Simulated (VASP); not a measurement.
# Mg3Zn (Pmm2) in VASP: single point with PBEsol

Aim: the single point of Mg3Zn with PBEsol.

Program: VASP 6.6.1. These are calculated values, not measurements. Logs are shortened: lines on timing, memory, paths and dates and some standing lists are left out, and cuts for length are marked.

## (1) The cell of the first run

The structure is orthorhombic, space group Pmm2 (No. 25). The conventional cell has a = 3.171 Å, b = 4.836 Å, c = 5.171 Å, α = 90.00°, β = 90.00°, γ = 90.00°. Mg (site symmetry mm2) has 10 Mg at 3.01 to 4.12 Å and 4 Zn at 3.01 to 3.05 Å within 4.2 Å. Within 3.9 Å of Mg (site symmetry mm2) lie 8 Mg at 2.97 to 3.17 Å and 4 Zn at 2.99 Å. Within 3.9 Å of Mg (site symmetry mm2) lie 10 Mg at 2.97 to 3.17 Å and 2 Zn at 2.97 Å. Within 3.9 Å of Zn (site symmetry mm2) lie 10 Mg at 2.97 to 3.05 Å and 2 Zn at 3.17 Å.

## (2) Single point, PBEsol

Contents of INCAR:

```
SYSTEM = Mg3Zn
ALGO = Normal
EDIFF = 1E-6
ENCUT = 600
GGA = PS
GGA_COMPAT = .False.
ISIF = 2
ISMEAR = 0
LASPH = .True.
LCHARG = .False.
LREAL = .False.
LWAVE = .False.
NBANDS = 17
NELM = 120
PREC = Accurate
SIGMA = 0.1
```

Contents of KPOINTS:

```
k-points
0
Gamma
  7 5 5
  0 0 0
```

Contents of POSCAR:

```
Mg3Zn
1.0
    3.1706200000      0.0000000000      0.0000000000
    0.0000000000      4.8355760000      0.0000000000
    0.0000000000      0.0000000000      5.1711570000
Mg Zn
3 1
Direct
    0.0000000000      0.0000000000      0.6743510000
    0.0000000000      0.5000000000      0.3201010000
    0.5000000000      0.5000000000      0.8354120000
    0.5000000000      0.0000000000      0.1701360000
```

Potentials or basis: VASP PAW PBE potentials, release 64 (Mg, Zn).

Run with:

```console
$ cat potpaw_PBE.64/Mg/POTCAR potpaw_PBE.64/Zn/POTCAR > POTCAR
$ mpirun -np 1 vasp_std > vasp.out
```

OUTCAR:

```text
SYSTEM = Mg3Zn
   EDIFF = 1E-6
   ENCUT = 600
   GGA = PS
   ISIF = 2
   ISMEAR = 0
   LASPH = .True.
   LREAL = .False.
   NELM = 120
   PREC = Accurate

 ion  position               nearest neighbor table
   1  0.000  0.000  0.674-   3 3.01   3 3.01   3 3.01   3 3.01   4 3.01   4 3.01   2 3.03   2 3.03
                             4 3.05   4 3.05
   2  0.000  0.500  0.320-   3 2.97   3 2.97   4 2.99   4 2.99   4 2.99   4 2.99   1 3.03   1 3.03
                             3 3.10   3 3.10
   3  0.500  0.500  0.835-   2 2.97   2 2.97   4 2.97   4 2.97   1 3.01   1 3.01   1 3.01   1 3.01
                             2 3.10   2 3.10
   4  0.500  0.000  0.170-   3 2.97   3 2.97   2 2.99   2 2.99   2 2.99   2 2.99   1 3.01   1 3.01
                             1 3.05   1 3.05

  LATTYP: Found a simple orthorhombic cell.
 ALAT       =     3.1706200000
 B/A-ratio  =     1.5251200081
 C/A-ratio  =     1.6309608215

  Lattice vectors:

 A1 = (   3.1706200000,   0.0000000000,   0.0000000000)
 A2 = (   0.0000000000,   4.8355760000,   0.0000000000)
 A3 = (   0.0000000000,   0.0000000000,   5.1711570000)

Analysis of symmetry for initial positions (statically):
=====================================================================
 Subroutine PRICEL returns:
 Original cell was already a primitive cell.

 Routine SETGRP: Setting up the symmetry group for a
 simple orthorhombic supercell.

 Subroutine GETGRP returns: Found  4 space group operations
 (whereof  4 operations were pure point group operations)
 out of a pool of  8 trial point group operations.

The static configuration has the point symmetry C_2v.

Analysis of symmetry for dynamics (positions and initial velocities):
=====================================================================
 Subroutine PRICEL returns:
 Original cell was already a primitive cell.

 Routine SETGRP: Setting up the symmetry group for a
 simple orthorhombic supercell.

 Subroutine GETGRP returns: Found  4 space group operations
 (whereof  4 operations were pure point group operations)
 out of a pool of  8 trial point group operations.

The dynamic configuration has the point symmetry C_2v.

 Subroutine INISYM returns: Found  4 space group operations
 (whereof  4 operations are pure point group operations),
 and found     1 'primitive' translations

----------------------------------------------------------------------------------------

[... 97 lines left out ...]
   LREAL  =      F    real-space projection
   EDIFFG = 0.1E-04   stopping-criterion for IOM
   NSW    =      0    number of steps for IOM
   IBRION =     -1    ionic relax: 0-MD 1-quasi-New 2-CG
   NFREE  =      0    steps in history (QN), initial steepest desc. (CG)
   ISIF   =      2    stress and relaxation
   ISYM   =      2    0-nonsym 1-usesym 2-fastsym
   POTIM  = 0.5000    time-step for ionic-motion
   TEBEG  =    0.0;   TEEND  =   0.0 temperature during run
   PSTRESS=    0.0 pullay stress
   NELECT =      18.0000    total number of electrons
   NUPDOWN=      -1.0000    fix difference up-down
   EMIN   =  10.00;   EMAX   =-10.00  energy-range for DOS
   EFERMI =   0.00;   METHOD = LEGACY
   ISMEAR =     0;   SIGMA  =   0.10  broadening in eV -4-tet -1-fermi 0-gaus
   EFERMI_NEDOS =   21; number of points for ismear=-14 and -15
   IALGO  =     38    algorithm
   IMIX   =      4    mixing-type and parameters
     AMIX     =   0.40;   BMIX     =  1.00
     AMIX_MAG =   1.60;   BMIX_MAG =  1.00
  volume/ion in A,a.u.               =      19.82       133.76
  Fermi-wavevector in a.u.,A,eV,Ry     =   0.998709  1.887286 13.570718  0.997420
  Thomas-Fermi vector in A             =   2.130951
   LORBIT       =      0    0 simple, 1 ext, 2 COOP (PROOUT), +10 PAW based schemes
   GGA     = PS    functional components
   LHFCALC =     F    Hartree Fock is set to
   AEXX    =    0.0000 exact exchange contribution
   IVDW    =     0    specifies the selected vdW correction
   LEPSILON=     F    determine dielectric tensor
   LRPA    =     F    only Hartree local field effects (RPA)
 non-spin polarized calculation
 Gauss-broadening in eV      SIGMA  =   0.10
  energy-cutoff  :      600.00
  volume of cell :       79.28
 maximum number of plane-waves:      2669
 NGX is ok and might be reduce to    28
   NGX = 13   NGY = 19   NGZ = 21

 number of electron      17.9999990 magnetization

 Free energy of the ion-electron system (eV)
  ---------------------------------------------------
  ext. energy  EPLUGINS =         0.00000000
  ---------------------------------------------------
  free energy    TOTEN  =        -6.73995862 eV

  energy without entropy =       -6.73166418  energy(sigma->0) =       -6.73581140

 E-fermi :   2.9094     XC(G=0):  -9.3422

 val. band max:        2.8547434250   @ k =   0.0000   0.4000   0.0000
 cond. band min:       2.9394406137   @ k =   0.2857   0.2000   0.0000
 fundamental gap:      0.0846971887
 Fermi energy:         2.9094373471

 k-point     1 :       0.0000    0.0000    0.0000
  band No.  band energies     occupation
      1      -5.0042      2.00000
      2      -4.4030      2.00000
      3      -4.3267      2.00000
      4      -4.2540      2.00000
      5      -4.1438      2.00000
      6      -4.1428      2.00000
[... 457 lines left out ...]
      4      -4.2334      2.00000
      5      -4.1179      2.00000
      6      -1.0644      2.00000
[... 9 lines left out ...]
     16       8.8327      0.00000
     17       9.8468      0.00000

 [... further k-points ...]

------------------------ aborting loop because EDIFF is reached ----------------------------------------

  FORCE on cell =-STRESS in cart. coord.  units (eV):
  Direction    XX          YY          ZZ          XY          YZ          ZX
  --------------------------------------------------------------------------------------
  -------------------------------------------------------------------------------------
  Total       -0.5730894      0.7321957      0.0062725      0.0000000      0.0000000      0.0000000
  in kB      -11.5811813     14.7964536      0.1267572      0.0000000      0.0000000      0.0000000
  external PRESSURE =       1.1140098 kB  Pullay stress =       0.0000000 kB

 VOLUME and BASIS-vectors are now :
 -----------------------------------------------------------------------------
  energy-cutoff  :      600.00
  volume of cell :       79.28
      direct lattice vectors                 reciprocal lattice vectors
     3.170620000  0.000000000  0.000000000     0.315395727  0.000000000  0.000000000
     0.000000000  4.835576000  0.000000000     0.000000000  0.206800596  0.000000000
     0.000000000  0.000000000  5.171157000     0.000000000  0.000000000  0.193380321

 POSITION                                       TOTAL-FORCE (eV/Angst)
 -----------------------------------------------------------------------------------
      0.00000      0.00000      3.48717         0.000000      0.000000     -0.023011
      0.00000      2.41779      1.65529         0.000000      0.000000     -0.002660
      1.58531      2.41779      4.32005         0.000000      0.000000      0.015403
      1.58531      0.00000      0.87980         0.000000      0.000000      0.010268
 -----------------------------------------------------------------------------------
    total drift:                                0.000000     -0.000000     -0.000106

  FREE ENERGIE OF THE ION-ELECTRON SYSTEM (eV)
  ---------------------------------------------------
  free  energy   TOTEN  =        -6.7399586153 eV

  energy  without entropy=       -6.7316641799  energy(sigma->0) =       -6.73581140
```

stdout:

```text
POSCAR found type information on POSCAR MgZn
 POSCAR found :  2 types and       4 ions
 scaLAPACK will be used
 -----------------------------------------------------------------------------
|                                                                             |
|                                                                             |
|     You enforced a specific xc type in the INCAR file but a different       |
|     I HOPE YOU KNOW WHAT YOU ARE DOING!                                     |
|                                                                             |
 -----------------------------------------------------------------------------

 LDA part: xc-table for (Slater+PW92), standard interpolation
 POSCAR, INCAR and KPOINTS ok, starting setup
 FFT: planning ... GRIDC
 FFT: planning ... GRID_SOFT
 FFT: planning ... GRID
 WAVECAR not read
 entering main loop
```

Wall time 36 s (1 thread of Intel Xeon 8481C, shared host); peak memory 0.24 GiB.

Results:

- Free energy: -6.7400 eV
- Pressure: 0.1 GPa
- Largest force: 0.023 eV/Å
- Band gap on the k mesh: zero (bands 9 and 10 overlap by 1.23 eV)

Forces in eV/Å, atoms in the order of the input:
```
Mg   0.000  0.000 -0.023
Mg   0.000  0.000 -0.003
Mg   0.000  0.000  0.015
Zn   0.000  0.000  0.010
```

Caveat: the PAW data sets were made with another functional, which shifts forces and pressure a little.

The gap in the log of VASP goes by the Fermi energy; the results here count the filled bands.